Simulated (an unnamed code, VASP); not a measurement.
# Mn2Ga2S5 in two plane-wave programs, part 2 of 3

Wanted: the spread between two codes on one cell, functional and k mesh. The cell is taken from a series of VASP runs on this material, whose earlier steps may have relaxed, scaled or displaced it; both programs get it as it stands.

VASP 6.6.1 and the unnamed code.

So far: The structure; VASP: single point, PBEsol, DFT+U.

In doubt: warnings of the run leave room for a lower electronic state, so energies may not be the lowest and differences between runs may mislead.

## 3. The unnamed code: single point, PBEsol, DFT+U

Level of this step: the unnamed code beside VASP: Kohn-Sham DFT, plane waves, PBEsol, DFT+U (unnamed code).

The unnamed code runs on its default PAW (the set named soft_2) files.

The same cell, functional, mesh and smearing now go to the unnamed code, which takes its cutoff from its data sets.

input.yaml

```yaml
crystal:
  lattice:
    - [3.6777737886, 0.0, 0.0]
    - [-1.8388868943, 3.1850455303, 0.0]
    - [0.0, 0.0, 15.2622548841]
  atoms:
    - { symbol: Mn, position: [0.33333333, 0.66666667, 0.4010638604], spin: 4.0 }
    - { symbol: Mn, position: [0.66666667, 0.33333333, 0.5989361396], spin: 4.0 }
    - { symbol: Ga, position: [0.33333333, 0.66666667, 0.8300474443] }
    - { symbol: Ga, position: [0.66666667, 0.33333333, 0.1699525557] }
    - { symbol: S, position: [0.0, 0.0, 0.5] }
    - { symbol: S, position: [0.33333333, 0.66666667, 0.6865869168] }
    - { symbol: S, position: [0.66666667, 0.33333333, 0.3134130832] }
    - { symbol: S, position: [0.33333333, 0.66666667, 0.1040994501] }
    - { symbol: S, position: [0.66666667, 0.33333333, 0.8959005499] }
hamiltonian:
  xc: pbesol
  pseudopotentials: { kind: paw }
  hubbard: { sites: [{ species: Mn, l: d, u_eff: 3.0 }] }
magnetization:
  spin_polarized: true
kpoints:
  mp_grid: { grid: [6, 6, 2] }
scf:
  occupations: { method: gaussian, width: 0.05 }
  n_extra_bands: 12
output:
  forces: true
  stress: true
  eigenvalues: true
  write_density: true
  write_potential: true
  elf: true
  volumetric_format: npy
```

Run with:

```bash
$ dft run input.yaml --threads 4 --pin off --max-ram 9216MiB --backend cpu --events-out ev --progress --plain --runs-dir out
```

Numbers of over 12 decimals in the logs are rounded to 6 here.

What it wrote:

```text
Warning: the band count 55 (scf.n_extra_bands) hosts the net moment |M| = 8.0000 μB (N_el = 86) but caps the reachable moment at 2·n_bands − N_el = 24.0000 μB, below the 57 bands that the automatic rule leaves for it — a moment growing past the seed, or the majority channel's smearing tail, pins there with fewer empty majority states than that count leaves; raise or omit scf.n_extra_bands unless the cap is intended
Mn: projections on atomic orbitals take those of the free atom [Ne] 3s2 3p6 3d5 4s2, of charge +0.00 (hamiltonian.pseudopotentials.projection_atoms); the dataset's partial waves leave at most 9.0e-7 of an orbital's norm unspanned inside its sphere
Ga: projections on atomic orbitals take those of the free atom [Ar] 3d10 4s2 4p1, of charge +0.00 (hamiltonian.pseudopotentials.projection_atoms); the dataset's partial waves leave at most 1.1e-6 of an orbital's norm unspanned inside its sphere
S: projections on atomic orbitals take those of the free atom [Ne] 3s2 3p4, of charge +0.00 (hamiltonian.pseudopotentials.projection_atoms); the dataset's partial waves leave at most 1.6e-7 of an orbital's norm unspanned inside its sphere
scf.n_extra_bands = 12 over 43 filled bands (N_el = 86.0): the run solves 55 bands
Engine: dft, aarch64-unknown-linux-gnu
Pseudopotentials: kind: paw
Pseudopotential: Mn, paw, valence charge 15, recommended cutoff 420 eV (normal), Mn.paw
Pseudopotential: Ga, paw, valence charge 13, recommended cutoff 420 eV (normal), Ga.paw
Pseudopotential: S, paw, valence charge 6, recommended cutoff 420 eV (normal), S.paw
Functional definition: PBEsol
  exchange = pbesol_x
  correlation = pbesol_c
Crystal: 9 atoms, lattice volume = 178.780 Å³
Basis set: ecut = 420 eV, 3483 PW (Γ), exchange–correlation on 50×50×216 points (8 copies of the dense FFT grid, shifted against one another)
Bands: 55, of which v1, the nominal top of the filled ones, is band 43 counted from 1 (42 counted from 0)
Symmetry: 12 space group operations
Space group: P-3m1 (ITA 164), of the structure as read, at distance tolerance 5.6e-5 Å
Magnetic group: BNS 164.85 (UNI 1315), of the structure as read, at distance tolerance 5.6e-5 Å
k-points: 14 of 72
Non-local potential: Mn, projectors of the file, l = 0: 3, l = 1: 2, l = 2: 3, l = 3: 1
Non-local potential: Ga, projectors of the file, l = 0: 2, l = 1: 2, l = 2: 3, l = 3: 1
Non-local potential: S, projectors of the file, l = 0: 2, l = 1: 2, l = 2: 2
PAW form: soft (Blöchl's): semilocal exchange-correlation on the pseudo side does not see the compensation charge
PAW frozen core: Mn, regenerated for the run's functional, and the local potential with it (the file was generated under x = pbe(κ = 0.804, μ = 0.219515), c = pbe(β = 0.066725))
PAW frozen core: Ga, regenerated for the run's functional, and the local potential with it (the file was generated under x = pbe(κ = 0.804, μ = 0.219515), c = pbe(β = 0.066725))
PAW frozen core: S, regenerated for the run's functional, and the local potential with it (the file was generated under x = pbe(κ = 0.804, μ = 0.219515), c = pbe(β = 0.066725))
PAW one-centre angular grid: Mn, 590 points (default); XC on 64 Gauss nodes
PAW one-centre angular grid: Ga, 590 points (default); XC on 64 Gauss nodes
PAW one-centre angular grid: S, 110 points (default); XC on 64 Gauss nodes
Initial density: superposition of atomic densities (chi_scale 0.1, normalization cell, long waves kept whole (reshape's long-wave potential 4.50 eV rms))
Starting moments: Σ|m| = 8 μB on 2 of 9 sites
Initial wavefunctions: pseudopotential atomic-orbital guess
Functional: x = pbesol(κ = 0.804, μ = 0.123457), c = pbesol(β = 0.046)
SCF iter   1: F=—  HF=-19746.815909 eV  |F-HF|=—  |Δ(HF+E_count)|=         —  Δρ=3.67e-1 (↑1.08e-1 ↓3.67e-1)  dr2=2.68e3  dr2_m=3.26e1  M=0.496 μB ∫|m|=0.813 μB  β_m=0.30  ethr=3.10e-3  ⟨swp⟩=11.0  Hψ=7820  notcnv=0
preconditioner: auto → Kerker (q_TF=auto, 2.415 Å⁻¹)  [metal: Δε(μ)=0.015 eV  Ē_g=10.973 eV  σ=0.050 eV  W_gap=0.16  n_scr=52 (ndim 8)  ℏωp=23.2 eV  f_vac=0.015  D(μ)=6.31/eV (n_scr^D=54)]
spin=Collinear: Kerker preconditioning applied to the charge; magnetization (m = ρ↑ − ρ↓) channel mixes plain (no charge-response kernel on spin).
SCF iter   2: F=—  HF=-19670.532960 eV  |F-HF|=—  |Δ(HF+E_count)|=    7.63e1  Δρ=9.19e-2 (↑7.56e-2 ↓9.19e-2)  dr2=2.60e2  dr2_m=9.36e-1  M=7.445 μB ∫|m|=7.905 μB  β_m=1.00  ethr=3.10e-3  ⟨swp⟩=4.6  Hψ=4556  notcnv=0  defer=167
SCF iter   3: F=—  HF=-19660.607749 eV  |F-HF|=—  |Δ(HF+E_count)|=    9.93e0  Δρ=3.07e-2 (↑3.07e-2 ↓3.05e-2)  dr2=2.61e2  dr2_m=3.75e-2  M=6.686 μB ∫|m|=7.543 μB  β_m=1.00  ethr=3.10e-3  ⟨swp⟩=4.3  Hψ=3788  notcnv=0  defer=122
SCF iter   4: F=—  HF=-19653.939090 eV  |F-HF|=—  |Δ(HF+E_count)|=    6.67e0  Δρ=5.24e-2 (↑4.88e-2 ↓5.24e-2)  dr2=1.35e1  dr2_m=3.32e0  M=9.500 μB ∫|m|=9.502 μB  β_m=1.00  ethr=3.10e-3  ⟨swp⟩=5.6  Hψ=3776  notcnv=0  defer=120
SCF iter   5: F=—  HF=-19652.531679 eV  |F-HF|=—  |Δ(HF+E_count)|=    1.41e0  Δρ=1.79e-2 (↑1.79e-2 ↓1.77e-2)  dr2=7.69e0  dr2_m=9.10e-2  M=9.992 μB ∫|m|=9.992 μB  β_m=1.00  ethr=3.10e-3  ⟨swp⟩=4.5  Hψ=2921  notcnv=0  defer=94
[...]
SCF iter  12: F=—  HF=-19652.209348 eV  |F-HF|=—  |Δ(HF+E_count)|=   2.01e-3  Δρ=6.88e-4 (↑6.88e-4 ↓6.66e-4)  dr2=6.46e-3  dr2_m=2.01e-5  M=9.999 μB ∫|m|=10.011 μB  β_m=0.77  ethr=3.21e-5  ⟨swp⟩=3.8  Hψ=2982  notcnv=0  defer=88
SCF iter  13: F=—  HF=-19652.207387 eV  |F-HF|=—  |Δ(HF+E_count)|=   1.96e-3  Δρ=3.69e-4 (↑3.69e-4 ↓2.74e-4)  dr2=2.78e-3  dr2_m=1.61e-5  M=9.998 μB ∫|m|=10.010 μB  β_m=0.76  ethr=7.51e-6  ⟨swp⟩=2.0  Hψ=2424  notcnv=0  defer=88
SCF iter  14: F=—  HF=-19652.207598 eV  |F-HF|=—  |Δ(HF+E_count)|=   2.11e-4  Δρ=1.20e-4 (↑1.17e-4 ↓1.20e-4)  dr2=3.78e-4  dr2_m=1.19e-6  M=9.996 μB ∫|m|=10.009 μB  β_m=0.88  ethr=3.23e-6  ⟨swp⟩=2.3  Hψ=2523  notcnv=0  defer=88
SCF iter  15: F=—  HF=-19652.207678 eV  |F-HF|=—  |Δ(HF+E_count)|=   7.95e-5  Δρ=5.13e-5 (↑4.94e-5 ↓5.13e-5)  dr2=6.70e-5  dr2_m=4.57e-8  M=9.996 μB ∫|m|=10.009 μB  β_m=0.94  ethr=4.39e-7  ⟨swp⟩=2.0  Hψ=2016  notcnv=0  defer=88
SCF iter  16: F=—  HF=-19652.207682 eV  |F-HF|=—  |Δ(HF+E_count)|=   4.53e-6  Δρ=2.81e-5 (↑2.81e-5 ↓1.95e-5)  dr2=7.65e-6  dr2_m=9.93e-8  M=9.996 μB ∫|m|=10.009 μB  β_m=0.97  ethr=7.79e-8  ⟨swp⟩=2.0  Hψ=2105  notcnv=0  defer=88
SCF iter  17: F=—  HF=-19652.207683 eV  |F-HF|=—  |Δ(HF+E_count)|=   1.94e-7  Δρ=2.47e-5 (↑2.47e-5 ↓1.09e-5)  dr2=1.84e-6  dr2_m=1.06e-7  M=9.996 μB ∫|m|=10.009 μB  β_m=0.89  ethr=8.90e-9  ⟨swp⟩=2.0  Hψ=2600  notcnv=0  defer=88
SCF iter  18: F=—  HF=-19652.207683 eV  |F-HF|=—  |Δ(HF+E_count)|=   5.95e-8  Δρ=7.57e-6 (↑7.57e-6 ↓4.08e-6)  dr2=4.45e-7  dr2_m=9.98e-9  M=9.996 μB ∫|m|=10.009 μB  β_m=0.84  ethr=2.14e-9  ⟨swp⟩=2.0  Hψ=2643  notcnv=0  defer=88
iter 19 met the thresholds in force, and the SCF goes on: an eigenvalue changes by 0.62 meV, over its tolerance of 0.50 meV (output.eigenvalues, Limitations)
SCF iter  19: F=-19652.207683 eV  HF=-19652.207683 eV  |F-HF|=9.51e-9  |Δ(HF+E_count)|=   3.77e-8  Δρ=2.16e-6 (↑2.16e-6 ↓2.12e-6)  dr2=9.26e-8  dr2_m=2.19e-10  M=9.996 μB ∫|m|=10.009 μB  β_m=0.92  ethr=1.16e-10  ⟨swp⟩=19.3  Hψ=14265  notcnv=0
SCF iter  20: F=-19652.207683 eV  HF=-19652.207683 eV  |F-HF|=8.44e-9  |Δ(HF+E_count)|=   3.29e-8  Δρ=1.33e-6 (↑1.33e-6 ↓8.20e-7)  dr2=2.02e-8  dr2_m=2.44e-10  M=9.996 μB ∫|m|=10.009 μB  ethr=1.08e-10  ⟨swp⟩=5.4  Hψ=8423  notcnv=0
SCF 1 converged in 20 iterations: F = -19652.207683 eV  dr2 = 2.02e-8
  greatest PAW one-centre occupation: 1.003 electrons in one spin orbital (limit 2), on the Mn atom at site 1 (counted from 0), in its partial waves of l = 1
WARN: an SCF from antiferromagnetic starting moments (-4.50, 4.50, 0.00, 0.00, 0.00, 0.00, 0.00, 0.00, 0.00 Bohr magnetons, atom by atom) was not made, by what the run has read of turns of its moments that order reads lower: the deck asks for what bars it, or types moments that do (magnetization.spin_polarized, in the input reference, names some of the keys), or the run goes by scf.lower_state_search: light, the default, which as a rule tries one only behind a close that has lost an order of both signs, or on which an open d or half-filled 4f shell of a PAW file has lost a moment that was set nearer to Hund's than to what is left; [rest of the remark cut]
SCF converged after 20 iterations
an eigenvalue changed by more than its tolerance at an iteration that met the thresholds in force, so the SCF went on 1 time: the last check found none over its tolerance
Magnetization: 9.9959 μB (47.9980 up, 38.0020 down)
Absolute magnetization: 10.0065 μB (∫|ρ↑−ρ↓|, with the PAW one-centre terms)
Spin contamination: 0.0263 ħ² per cell (⟨S²⟩ above its minimum at these occupations)
Per-site moments (μB) at R_I (Å): [(4.346357, 1.035223), (4.346357, 1.035223), (0.013465, 0.903182), (0.013465, 0.903182), (0.123582, 1.074777), (0.055529, 0.903182), (0.055529, 0.903182), (0.019735, 0.969053), (0.019735, 0.969053)]
Free energy (F): -19652.207683 eV
Harris-Foulkes:  -19652.207683 eV  (|F-HF|=8.44e-9)
Internal energy: -19652.207359 eV  (E = F + TS)
E sigma→0 (E₀):  -19652.207521 eV
Entropy (-TS):   -0.000324 eV (-0.036 meV/atom)
Fermi energy:    8.162459 eV
--- Per-component energies (eV) ---
  E_band       = -823.211225
  E_kinetic    = 1362.193674
  E_local      = -11890.909263  (includes V_loc(G=0)·N_el)
  E_nonlocal   = 1507.553448
  E_hartree    = 5257.944446
  E_xc         = -836.643438
  E_vxc        = -834.440436  (∫ρ·V_xc dr)
  E_hubbard    = 1.054633  (on-site DFT+U / exact-exchange correction)
  E_vhub       = -13.802937  (the Hubbard potential's part of the band-sum identity)
  E_paw        = -9378.611495  (= ΣΔE_a)
  E_vpaw       = -1469.690870  (= ΣTr[D̂ρ^β])
  E_aug_tail   = -0.000245  (compensation charges beyond the density's cutoff)
  E_ewald      = -5677.164121
  E_core_change = 2.375003  (= ΣΔE_core)
  E_smearing   = -0.000324  (= −TS)
  E_closure    = 0.000000  (closes the sum)
  Σ components = -19652.207683   (vs F -19652.207683, Δ=0.00e0)
--- Forces (eV/Å), atoms counted from 1 ---
  atom   1  Mn    -0.00000000    -0.00000000    -0.04030832
  atom   2  Mn    -0.00000000     0.00000000     0.04030832
  atom   3  Ga     0.00000000    -0.00000000     0.03390546
  atom   4  Ga     0.00000000     0.00000000    -0.03390546
  atom   5  S      0.00000000     0.00000000     0.00000000
  atom   6  S      0.00000000    -0.00000000    -0.02985418
  atom   7  S      0.00000000     0.00000000     0.02985418
  atom   8  S     -0.00000000    -0.00000000     0.00634726
  atom   9  S      0.00000000     0.00000000    -0.00634726
  max |Σ_I F_I| component: 1.39e-17 eV/Å
--- Stress (GPa, compression-positive) ---
        0.582241       0.000000      -0.000000
        0.000000       0.582241      -0.000000
       -0.000000      -0.000000       0.531460
  P = ⅓ Tr σ = 0.5653 GPa (5.653 kbar)
--- Band table (eV; the first three rows and the last of 28) ---
  k-point 0 ↑: bands = [... 39 lower, 5.1365, 5.1365, 6.0926, 6.7183, 6.7183, 7.3480, 7.3480, 8.1018, ... 8 higher]
  k-point 1 ↑: bands = [... 39 lower, 5.1428, 5.3367, 5.5847, 6.7162, 6.7162, 7.3494, 7.3494, 8.1020, ... 8 higher]
  k-point 2 ↑: bands = [... 39 lower, 4.7226, 4.7915, 5.8749, 6.0442, 6.4664, 6.6003, 7.1044, 7.1496, ... 8 higher]
  k-point 13 ↓: bands = [... 39 lower, 9.9617, 10.1824, 10.4886, 10.5916, 10.6285, 10.6285, 11.0142, 11.0142, ... 8 higher]
Occupation matrices written to <dir>
```

Run time: 13 s. Hardware: 4 threads of Arm Neoverse V2, shared host; peak memory 0.81 GiB.

Reading the cycles: dr2 is the Hartree energy of the density residual (eV), the measure of convergence; HF is the Harris–Foulkes estimate of the energy, which meets the free energy F at convergence.

The run ends at a pressure of 0.57 GPa, with forces up to 0.040 eV/Å.

## 4. Differences

Known differences besides the potentials themselves: U acts on the PAW sphere in VASP and on atomic orbitals in the unnamed code, so only states and trends compare; the data sets hold 86 valence electrons in the unnamed code (default PAW (the set named soft_2) files) and 82 in VASP; the cutoff is 420 eV in the unnamed code and 400 eV in VASP; the unnamed code makes its cores anew for this functional, VASP keeps those of its PBE data sets; site moments are counted in spheres of each program's own size. Total energies have different zeros and are not compared.

Both answers:

```
              quantity  unnamed  VASP  difference
        pressure (GPa)    0.57   0.02       +0.55
gap on the k mesh (eV)   0.098  0.101      -0.003
     total moment (μB)   10.00  10.00        0.00
    moment on Mn1 (μB)    4.35   4.49       -0.14
    moment on Mn2 (μB)    4.35   4.49       -0.14
     moment on S5 (μB)    0.12   0.09       +0.04
     moment on S6 (μB)    0.06   0.05       +0.01
     moment on S7 (μB)    0.06   0.05       +0.01
```

At this near-relaxed geometry the largest component of a force difference is 36 meV/Å. A gap on the mesh is an upper bound, since the band edges may lie between its points.

## 5. VASP: band structure, PBEsol, DFT+U

A single point gives forces, pressure and levels at one fixed geometry, so differences don't come from the geometry; what else differs is listed under the comparison.

INCAR

```
SYSTEM = Mn2Ga2S5
PREC = Accurate
ENCUT = 400
EDIFF = 1E-06
NELM = 100
ISMEAR = 0
SIGMA = 0.05
LREAL = .FALSE.
ALGO = Normal
GGA = PS
NBANDS = 74
ISPIN = 2
MAGMOM = 4.485 4.485 0.026 0.026 0.087 0.048 0.048 0.018 0.018
LDAU = .TRUE.
LDAUTYPE = 2
LDAUL = 2 -1 -1
LDAUU = 3 0 0
LDAUJ = 0 0 0
LDAUPRINT = 1
LASPH = .TRUE.
LMAXMIX = 4
LORBIT = 11
LWAVE = .FALSE.
LCHARG = .FALSE.
KPAR = 8
```

POSCAR

```
Mn2Ga2S5
1.0
    3.6777737886      0.0000000000      0.0000000000
   -1.8388868943      3.1850455303      0.0000000000
    0.0000000000      0.0000000000     15.2622548841
Mn Ga S
2 2 5
Direct
    0.3333333300      0.6666666700      0.4010638604
    0.6666666700      0.3333333300      0.5989361396
    0.3333333300      0.6666666700      0.8300474443
    0.6666666700      0.3333333300      0.1699525557
    0.0000000000      0.0000000000      0.5000000000
    0.3333333300      0.6666666700      0.6865869168
    0.6666666700      0.3333333300      0.3134130832
    0.3333333300      0.6666666700      0.1040994501
    0.6666666700      0.3333333300      0.8959005499
```

KPOINTS

```
Automatic mesh
0
Gamma
6 6 2
0 0 0
```

KPOINTS_OPT

```
Line mode
12
Line-mode
Reciprocal
  0.00000000   0.00000000   0.00000000 GAMMA
  0.50000000   0.00000000   0.00000000 M

  0.50000000   0.00000000   0.00000000 M
  0.33333333   0.33333333   0.00000000 K

  0.33333333   0.33333333   0.00000000 K
  0.00000000   0.00000000   0.00000000 GAMMA

  0.00000000   0.00000000   0.00000000 GAMMA
  0.00000000   0.00000000   0.50000000 A

  0.00000000   0.00000000   0.50000000 A
  0.50000000   0.00000000   0.50000000 L

  0.50000000   0.00000000   0.50000000 L
  0.33333333   0.33333333   0.50000000 H

  0.33333333   0.33333333   0.50000000 H
  0.00000000   0.00000000   0.50000000 A

  0.50000000   0.00000000   0.50000000 L
  0.50000000   0.00000000   0.00000000 M

  0.33333333   0.33333333   0.00000000 K
  0.33333333   0.33333333   0.50000000 H
```

Potentials, in the order of the species: Mn_pv, Ga_d and S (PBE family, release 64).

Run with:

```bash
$ mpirun -np 8 vasp_std
```

What it wrote:

```text
[banner, memory and clock lines left out]
running    8 mpi-ranks, on    1 nodes
[...]
[... a notice as in an earlier step ...]

 [... a notice as in an earlier step ...]

 LDA part: xc-table for (Slater+PW92), standard interpolation
 POSCAR, INCAR and KPOINTS ok, starting setup
[...]
entering main loop
       N       E                     dE             d eps       ncg     rms          rms(c)
DAV:   1     0.809627293269E+03    0.80963E+03   -0.31421E+04  5042   0.121E+03
DAV:   2     0.792543409456E+02   -0.73037E+03   -0.65762E+03  4344   0.419E+02
DAV:   3    -0.446571334981E+02   -0.12391E+03   -0.11986E+03  4736   0.136E+02
DAV:   4    -0.521753072553E+02   -0.75182E+01   -0.74589E+01  4880   0.354E+01
[...]
DAV:  17    -0.512484334410E+02   -0.82348E-05   -0.29864E-06  4320   0.671E-03    0.776E-03
DAV:  18    -0.512484348839E+02   -0.14428E-05   -0.94165E-07  3914   0.328E-03    0.389E-03
DAV:  19    -0.512484350235E+02   -0.13958E-06   -0.16443E-07  2528   0.160E-03
   1 F= -.51248435E+02 E0= -.51248293E+02  d E =-.284452E-03  mag=     9.9961
 Start KPOINTS_OPT (optional k-point list driver)
k-point batch [1-14\108]
       N       E                     dE             ncg
DAV:   1     0.140860248002E+04   -0.16204E+05     5178
DAV:   2    -0.857006594979E+04   -0.99787E+04     4368
DAV:   3    -0.102106843386E+05   -0.16406E+04     4814
DAV:   4    -0.103073934463E+05   -0.96709E+02     4872
DAV:   5    -0.103100414915E+05   -0.26480E+01     5280
DAV:   6    -0.103102017453E+05   -0.16025E+00     5942
DAV:   7    -0.103102041954E+05   -0.24501E-02     5508
DAV:   8    -0.103102042389E+05   -0.43447E-04     5870
DAV:   9    -0.103102042394E+05   -0.49551E-06     3628
[...]
k-point batch [99-108\108]
       N       E                     dE             ncg
DAV:   1     0.105853324882E+05   -0.25126E+05     3674
DAV:   2     0.350243094077E+04   -0.70829E+04     3128
DAV:   3     0.234960466512E+04   -0.11528E+04     3440
DAV:   4     0.228220695056E+04   -0.67398E+02     3392
DAV:   5     0.228028693816E+04   -0.19200E+01     3808
DAV:   6     0.228018723703E+04   -0.99701E-01     4178
DAV:   7     0.228018591245E+04   -0.13246E-02     3964
DAV:   8     0.228018588863E+04   -0.23818E-04     3962
DAV:   9     0.228018588843E+04   -0.20718E-06     2540
```

Hardware: 8 MPI ranks of AMD EPYC 7R13 (Zen 3), shared host.

[end of part 2 of 3]

[Lines on the potential files, build, host, timing and source positions are cut from VASP's logs without a mark.]

[Logs are printed without paths, hosts, clocks, repeated set-up lines and the standing remarks that a program may print on its own settings, such as how far it seeks lower states.]

[Hosts, paths, dates, database ids (printed as entryN), source tags and the programs' standing remarks are cut or masked in the printed files.]
